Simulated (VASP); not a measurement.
**PtSe2 (Sudovikovite): Sb into a neighbouring Pt vacancy**

How hard is this move in PtSe2 (Sudovikovite): Sb into a neighbouring Pt vacancy? Both ends are relaxed first, then a band of images between them. The start is a cell from a database of measured crystal structures.

Method: PBE; plane waves and PAW (Pt, Se), in the first sound run; inputs show where later runs differ, in VASP 6.6.1.

This is a report of a sequence of runs, with most program output left out.

The database entry behind the starting cell has ideal inner coordinates that were not refined, so it need not match the best structure at ambient conditions.

## Step 1: The host crystal

The structure is trigonal, space group P-3m1 (No. 164). The conventional cell has a = 3.724 Å, b = 3.724 Å, c = 5.062 Å, α = 90.00°, β = 90.00°, γ = 120.00°. Pt has 6 Se at 2.49 Å nearest. Se has 3 Pt at 2.49 Å nearest. Farther neighbours and most contacts between anions are not listed.

Coordinates:

```cif
data_structure
_symmetry_space_group_name_H-M 'P 1'
_symmetry_Int_Tables_number 1
_cell_length_a 3.7240
_cell_length_b 3.7240
_cell_length_c 5.0620
_cell_angle_alpha 90.000
_cell_angle_beta 90.000
_cell_angle_gamma 120.000
_cell_volume 60.80
loop_
_atom_site_label
_atom_site_type_symbol
_atom_site_fract_x
_atom_site_fract_y
_atom_site_fract_z
_atom_site_occupancy
Pt1 Pt 0.00000 0.00000 0.00000 1
Se2 Se 0.66667 0.33333 0.75000 1
Se3 Se 0.33333 0.66667 0.25000 1
```

## Step 2: Relax the host

The later steps need the crystal at this functional's own lattice; a raised cutoff keeps the stress reliable while the cell changes.

File INCAR:

```
SYSTEM = PtSe2
PREC = Accurate
ENCUT = 350
EDIFF = 1E-06
NELM = 120
ISMEAR = 0
SIGMA = 0.1
LREAL = .FALSE.
ALGO = Normal
GGA = PE
NBANDS = 17
LASPH = .TRUE.
LORBIT = 11
LWAVE = .FALSE.
LCHARG = .FALSE.
KPAR = 3
IBRION = 2
NSW = 40
ISIF = 3
EDIFFG = -0.02
POTIM = 0.4
```

File POSCAR:

```
PtSe2
1.0
    3.7240000000      0.0000000000      0.0000000000
   -1.8620000000      3.2250786037      0.0000000000
    0.0000000000      0.0000000000      5.0620000000
Pt Se
1 2
Direct
    0.0000000000      0.0000000000      0.0000000000
    0.6666666667      0.3333333333      0.7500000000
    0.3333333333      0.6666666667      0.2500000000
```

File KPOINTS:

```
Automatic mesh
0
Gamma
6 6 4
0 0 0
```

Potentials, in the order of the species: Pt and Se (PBE family, release 64).

Started as:

```console
mpirun -np 3 vasp_std
```

Elapsed: 49 s, on 3 MPI ranks of Intel Xeon 6975P-C (Granite Rapids), shared host; peak memory 0.44 GiB; 2 min of CPU time.

The gap is read on the k-mesh alone, so it is an upper bound where the band edges lie off the mesh. After so large a change of volume the plane waves of the start cell no longer fit, so the final stress carries a basis-set error. The run keeps the 12 symmetry operations of its start, so it cannot find a distortion of lower symmetry.

Step by step (22 of 26):

```csv
step,energy less that of the first step (eV),largest force (eV/Å),pressure (GPa),volume (Å³)
1,0.0000,0.5809,7.14,60.80
2,0.0107,0.7046,-5.92,67.38
3,-0.0700,0.0978,0.05,63.81
5,-0.0708,0.0782,0.17,63.87
6,-0.0730,0.0568,0.14,64.24
7,-0.0764,0.0091,0.12,64.97
8,-0.0788,0.1109,0.16,66.45
9,-0.0796,0.0950,0.08,66.64
11,-0.0848,0.0552,-0.69,68.40
12,-0.0854,0.2269,-1.49,70.72
13,-0.0861,0.1336,-1.07,69.49
14,-0.0870,0.1299,-0.96,69.60
15,-0.0893,0.1161,-0.64,69.92
16,-0.0910,0.0828,0.04,70.53
18,-0.0912,0.0743,0.06,70.51
19,-0.0917,0.0425,0.15,70.54
20,-0.0920,0.0212,0.41,70.61
21,-0.0922,0.0179,0.32,70.71
22,-0.0924,0.0069,0.07,71.02
24,-0.0924,0.0064,0.03,71.04
25,-0.0924,0.0031,0.03,71.06
26,-0.0925,0.0080,-0.03,71.11
```

```
     cell as run  before  after   change
           a (Å)   3.724  3.763   +1.1 %
           b (Å)   3.724  3.763   +1.1 %
           c (Å)   5.062  5.798  +14.5 %
volume (Å³/atom)   20.27  23.70  +17.0 %
```

The atoms that moved most (Å, as changes of fractional coordinates times the final cell):

| atom | dx | dy | dz | length |
| --- | --- | --- | --- | --- |
| Se2 | 0.000 | 0.000 | 0.150 | 0.150 |
| Se3 | 0.000 | 0.000 | -0.150 | 0.150 |

The relaxed structure:

```
Pt Se
1.0
     3.76315    0.00000    0.00000
    -1.88157    3.25898    0.00000
     0.00000    0.00000    5.79817
Pt Se
1 2
Cartesian
  0.0000 0.0000 0.0000
  1.8816 1.0863 4.4984
  0.0000 2.1727 1.2998
```

A gap read on the k-mesh alone can miss the band edges.

Numbers from this step:

```
electronic cycles                               : 173
electrons                                       : 22
free energy (TOTEN)                             : -14.28 eV
Fermi energy                                    : 4.703 eV
labelled metallic, from the levels on this mesh : no
gap on the k-mesh                               : 0.6569 eV
least direct gap on the k-mesh                  : 1.155 eV
```

The run ended after 26 ionic steps, 0.093 eV below its first step, once forces and stress met EDIFFG = -0.02.

An edge changed by 15 % against the database cell. Without a dispersion term, weakly bound directions of a crystal swell by this much or more.

## Step 3: Relax the host again, on a new basis

The volume changed by more than 5 %, so the plane waves of the start no longer fit; a second relaxation removes that error.

Edit INCAR of step 2 so:

```diff
@@ -17,3 +17,3 @@
 IBRION = 2
-NSW = 40
+NSW = 30
 ISIF = 3
```

File POSCAR:

```
PtSe2
1.0
    3.7631466245      0.0000000000      0.0000000000
   -1.8815733122      3.2589805750      0.0000000000
    0.0000000000      0.0000000000      5.7981672111
Pt Se
1 2
Direct
    0.0000000000      0.0000000000      0.0000000000
    0.6666666667      0.3333333333      0.7758244975
    0.3333333333      0.6666666667      0.2241755025
```

KPOINTS is that of step 2.

Started as:

```console
mpirun -np 3 vasp_std
```

The job ended after 4.2 s (3 MPI ranks; peak memory 0.43 GiB).

Little changed from the start: no atom moved by 0.005 Å and no cell edge by 0.1 %.

Numbers from this step:

```yaml
electronic_cycles: 13
free_energy_toten: -14.29 eV
fermi_energy: 4.702 eV
gap_on_the_k_mesh: 0.6559 eV
```

The start already met the threshold, so nothing moved.

## Step 4: Relax the start

This step: PBE, spin-polarised, with small moments to start from; plane waves and PAW (Pt, Sb, Se) (VASP 6.6.1).

System of this step: Sudovikovite. The cell holds 23 atoms: 6 Pt, 1 Sb and 16 Se. Cell: a = 7.526 Å, b = 7.526 Å, c = 11.596 Å, α = 90.0°, β = 90.0°, γ = 120.0°. It derives from PtSe2 (Sudovikovite). Nearest the centre at fractional (0.000, 0.250, 0.000): Se16 at 1.69 Å, Se13 at 1.71 Å, Sb7 at 1.89 Å, Se9 at 3.11 Å, Se20 at 3.15 Å, Se11 at 3.15 Å, Se22 at 3.15 Å, Pt5 at 3.24 Å.

A path needs two true minima; the start is relaxed with symmetry off.

File INCAR:

```
SYSTEM = SbPt6Se16
PREC = Normal
ENCUT = 280
EDIFF = 1E-05
NELM = 120
ISMEAR = 0
SIGMA = 0.05
LREAL = Auto
ALGO = Fast
GGA = PE
NBANDS = 117
ISPIN = 2
MAGMOM = 0 0 0 0 0 0 0.6 0 0 0 0 0 0.6 0 0 0.6 0 0 0 0 0 0 0
LASPH = .TRUE.
LMAXMIX = 4
LORBIT = 11
LWAVE = .FALSE.
LCHARG = .FALSE.
NCORE = 3
IBRION = 2
NSW = 60
ISIF = 2
EDIFFG = -0.05
POTIM = 0.4
MAXMIX = 40
ISYM = 0
```

File POSCAR:

```
SbPt6Se16
1.0
    7.5262932490      0.0000000000      0.0000000000
   -3.7631466244      6.5179611500      0.0000000000
    0.0000000000      0.0000000000     11.5963344222
Pt Sb Se
6 1 16
Direct
    0.0021788831      0.0025210894      0.5005698992
   -0.0020739287      0.5027780339      0.5007698546
    0.4994646912      0.0017831285      0.0006287718
    0.5008252192      0.0000872121      0.5009429066
    0.4977930432      0.4995001199     -0.0008315029
    0.5016522869      0.5001218851      0.4994956048
   -0.0024723950      0.4992108200      0.0000140427
    0.3345863411      0.1706374293      0.3896485290
    0.3232306583      0.1608703350      0.8876108224
    0.3325392013      0.6673222183      0.3882870602
    0.3372550867      0.6632544931      0.8872609999
    0.8397538797      0.1686510387      0.3890558229
    0.8294389248      0.1616096400      0.8882010724
    0.8317399914      0.6629006054      0.3867338994
    0.8316924293      0.6637677491      0.8877427643
    0.1669749957      0.3334425278      0.1112145586
    0.1696117114      0.3360678295      0.6126411128
    0.1656148592      0.8355783676      0.1112229262
    0.1673585448      0.8300446135      0.6136649172
    0.6646974929      0.3295016171      0.1115463741
    0.6672289579      0.3341703784      0.6103937881
    0.6640301953      0.8339457474      0.1112827561
    0.6684577593      0.8356638767      0.6092441158
```

File KPOINTS:

```
Automatic mesh
0
Gamma
2 2 1
0 0 0
```

The projector-augmented-wave data sets are Pt, Sb and Se (PBE family, release 64).

Started as:

```console
mpirun -np 3 vasp_std
```

The job ended after 5 min (3 MPI ranks; peak memory 0.58 GiB; 13 min of CPU time).

The steps of the relaxation:

```csv
step,energy less that of the first step (eV),largest force (eV/Å)
1,0.0000,2.2796
2,-0.5854,0.9486
3,-0.8043,0.4703
4,-0.8699,0.3101
5,-0.8874,0.2974
6,-0.9283,0.2620
7,-0.9698,0.1800
8,-0.9720,0.1986
9,-0.9922,0.1140
10,-0.9935,0.1185
11,-0.9937,0.1479
12,-1.0013,0.1308
13,-1.0016,0.1369
14,-1.0038,0.0407
```

The atoms that moved most (Å):

```csv
atom,dx,dy,dz,length
Se15,-0.124,-0.055,-0.211,0.251
Se16,0.107,0.057,0.214,0.246
Se13,-0.097,-0.057,-0.205,0.234
Se9,0.180,0.106,-0.105,0.234
Se18,0.103,0.048,0.197,0.227
Se22,-0.130,-0.094,0.115,0.197
Se20,-0.129,-0.054,0.097,0.170
Se11,0.075,0.086,-0.095,0.148
```

Final coordinates:

```xyz
23
Lattice="7.5263 0.0000 0.0000 -3.7631 6.5180 0.0000 0.0000 0.0000 11.5963" Properties=species:S:1:pos:R:3 pbc="T T T"
Pt    0.0051    0.0059    5.8002
Pt   -1.8759    3.2656    5.7997
Pt    3.7541   -0.0106   -0.0046
Pt    3.7680    0.0050    5.8010
Pt    1.8738    3.2515   -0.0040
Pt    1.8876    3.2643    5.8021
Sb   -1.8905    3.2417   -0.0080
Se    1.8881    1.0929    4.4929
Se    2.0076    1.1541   10.1879
Se    0.0106    4.3551    4.4666
Se    0.1171    4.4088   10.1939
Se    5.6461    1.0956    4.4987
Se    5.5373    0.9968   10.0948
Se    3.7682    4.3462    4.4960
Se    3.6380    4.2712   10.0837
Se    0.1084    2.2300    1.5035
Se    0.0048    2.1828    7.1018
Se   -1.7950    5.4946    1.4864
Se   -1.8747    5.4359    7.1019
Se    3.6334    2.0940    1.3904
Se    3.7656    2.1765    7.1344
Se    1.7295    5.3416    1.4057
Se    1.8856    5.4374    7.1077
```

Numbers from this step:

```
electronic cycles                                 : 111
electrons                                         : 161
free energy (TOTEN)                               : -101.9960 eV
energy at zero smearing                           : -101.9904 eV
Fermi energy                                      : 4.050 eV
moment of the cell, from the last line of the log : 2.505 μB
labelled metallic, from the levels on this mesh   : yes
```

Spin moment in the PAW sphere by atom:

```csv
atom,spin moment in the PAW sphere (μB)
Pt1,-0.003
Pt2,0.002
Pt3,0.045
Pt4,0.001
Pt5,0.043
Pt6,0.000
Sb7,-0.013
Se8,-0.003
Se9,0.312
Se10,0.011
Se11,-0.003
Se12,-0.002
Se13,0.239
Se14,-0.002
Se15,0.245
Se16,0.244
Se17,-0.002
Se18,0.243
Se19,-0.002
Se20,-0.002
Se21,0.011
Se22,0.317
Se23,-0.003
```

The run ended after 14 ionic steps, 1.004 eV below its first step, once the forces on the free atoms met EDIFFG = -0.05.

## Step 5: Relax the end

The end state is relaxed in the same way, so that both ends share their errors.

INCAR is that of step 4.

File POSCAR:

```
SbPt6Se16
1.0
    7.5262932490      0.0000000000      0.0000000000
   -3.7631466244      6.5179611500      0.0000000000
    0.0000000000      0.0000000000     11.5963344222
Pt Sb Se
6 1 16
Direct
    0.0025548789      0.0037577609      0.4994868605
   -0.0010005095      0.5023082182      0.5004371149
    0.5018510379     -0.0010592751     -0.0025556667
    0.4990236634     -0.0013679988      0.5013371878
    0.4980124654      0.4949958302     -0.0020612774
    0.5033914478      0.5020858210      0.4988957832
    0.0006808218      0.0013672176      0.0008078490
    0.3360553221      0.1674536785      0.3877487000
    0.3342652273      0.1699061546      0.8840302389
    0.3330155071      0.6667679257      0.3854539738
    0.3332185261      0.6646682473      0.8893996926
    0.8340262208      0.1687199261      0.3900143676
    0.8330073607      0.1639795652      0.8853005293
    0.8378219428      0.6663251728      0.3867246926
    0.8334230076      0.6660793317      0.8893819240
    0.1667779206      0.3333755232      0.1108553278
    0.1663282925      0.3301609711      0.6132361993
    0.1683770960      0.8286549194      0.1078342877
    0.1722149710      0.8411514156      0.6103614732
    0.6642467387      0.3351405517      0.1106377730
    0.6647878901      0.3322651544      0.6130052861
    0.6660159702      0.8341860014      0.1117832873
    0.6639313949      0.8323519644      0.6104486131
```

KPOINTS is that of step 4.

Started as:

```console
mpirun -np 3 vasp_std
```

The job ended after 5 min (3 MPI ranks; peak memory 0.6 GiB; 13 min of CPU time).

The steps of the relaxation:

```
step  energy less that of the first step (eV)  largest force (eV/Å)
   1                                   0.0000                2.1977
   2                                  -0.6014                0.9447
   3                                  -0.8267                0.4782
   4                                  -0.8853                0.3072
   5                                  -0.9017                0.3174
   6                                  -0.9443                0.2540
   7                                  -0.9844                0.2034
   8                                  -0.9861                0.2033
   9                                  -1.0059                0.1239
  10                                  -1.0070                0.1427
  11                                  -1.0168                0.0899
  12                                  -1.0177                0.0964
  13                                  -1.0203                0.0394
```

The atoms that moved most (Å):

```csv
atom,dx,dy,dz,length
Se15,-0.092,-0.074,-0.220,0.249
Se16,0.112,0.073,0.207,0.247
Se18,0.083,0.065,0.215,0.239
Se13,-0.127,-0.041,-0.194,0.235
Se11,0.145,0.089,-0.141,0.221
Se20,-0.126,-0.107,0.119,0.204
Se22,-0.112,-0.073,0.085,0.158
Se9,0.131,0.053,-0.071,0.158
```

The relaxed structure:

```cif
data_structure
_symmetry_space_group_name_H-M 'P 1'
_symmetry_Int_Tables_number 1
_cell_length_a 7.5263
_cell_length_b 7.5263
_cell_length_c 11.5963
_cell_angle_alpha 90.000
_cell_angle_beta 90.000
_cell_angle_gamma 120.000
_cell_volume 568.87
loop_
_atom_site_label
_atom_site_type_symbol
_atom_site_fract_x
_atom_site_fract_y
_atom_site_fract_z
_atom_site_occupancy
Pt1 Pt 0.00103 0.00082 0.49984 1
Pt2 Pt 0.00098 0.50090 0.49982 1
Pt3 Pt 0.49970 0.99915 0.99806 1
Pt4 Pt 0.50091 0.00062 0.49999 1
Pt5 Pt 0.50101 0.49991 0.99925 1
Pt6 Pt 0.50081 0.50069 0.49979 1
Sb7 Sb 0.00036 0.00105 0.99826 1
Se8 Se 0.33516 0.16781 0.38501 1
Se9 Se 0.35572 0.17802 0.87789 1
Se10 Se 0.33462 0.66762 0.38665 1
Se11 Se 0.35931 0.67837 0.87723 1
Se12 Se 0.83386 0.16674 0.38773 1
Se13 Se 0.81306 0.15772 0.86857 1
Se14 Se 0.83409 0.66792 0.38739 1
Se15 Se 0.81559 0.65480 0.87042 1
Se16 Se 0.18726 0.34455 0.12874 1
Se17 Se 0.16754 0.33386 0.61204 1
Se18 Se 0.18438 0.83869 0.12636 1
Se19 Se 0.16779 0.83475 0.61195 1
Se20 Se 0.63934 0.31869 0.12094 1
Se21 Se 0.66745 0.33435 0.61269 1
Se22 Se 0.64554 0.82298 0.11910 1
Se23 Se 0.66652 0.83327 0.61484 1
```

Numbers from this step:

```yaml
electronic_cycles: 114
free_energy_toten: -101.9963 eV
energy_at_zero_smearing: -101.9908 eV
moment_of_the_cell_from_the_last_line_of_the_log: 2.511 μB
```

Spin moment in the PAW sphere by atom:

```csv
atom,spin moment in the PAW sphere (μB)
Pt1,0.002
Pt2,-0.003
Pt3,0.044
Pt4,0.000
Pt5,0.043
Pt6,0.000
Sb7,-0.014
Se8,0.012
Se9,-0.003
Se10,-0.003
Se11,0.312
Se12,-0.002
Se13,0.238
Se14,-0.002
Se15,0.246
Se16,0.241
Se17,-0.002
Se18,0.247
Se19,-0.002
Se20,0.320
Se21,-0.003
Se22,-0.003
Se23,0.011
```

The run ended after 13 ionic steps, 1.020 eV below its first step, once the forces on the free atoms met EDIFFG = -0.05.

(Part 1 of 2 ends here.)

[Lines on the potential files, build, host, timing and source positions are cut from VASP's logs without a mark.]

[Logs are printed without paths, hosts, clocks, repeated set-up lines and the standing remarks that a program may print on its own settings, such as how far it seeks lower states.]

[Hosts, paths, dates, database ids (printed as entryN), source tags and the programs' standing remarks are cut or masked in the printed files.]

[Runs that stopped without an error message from VASP are left out.]
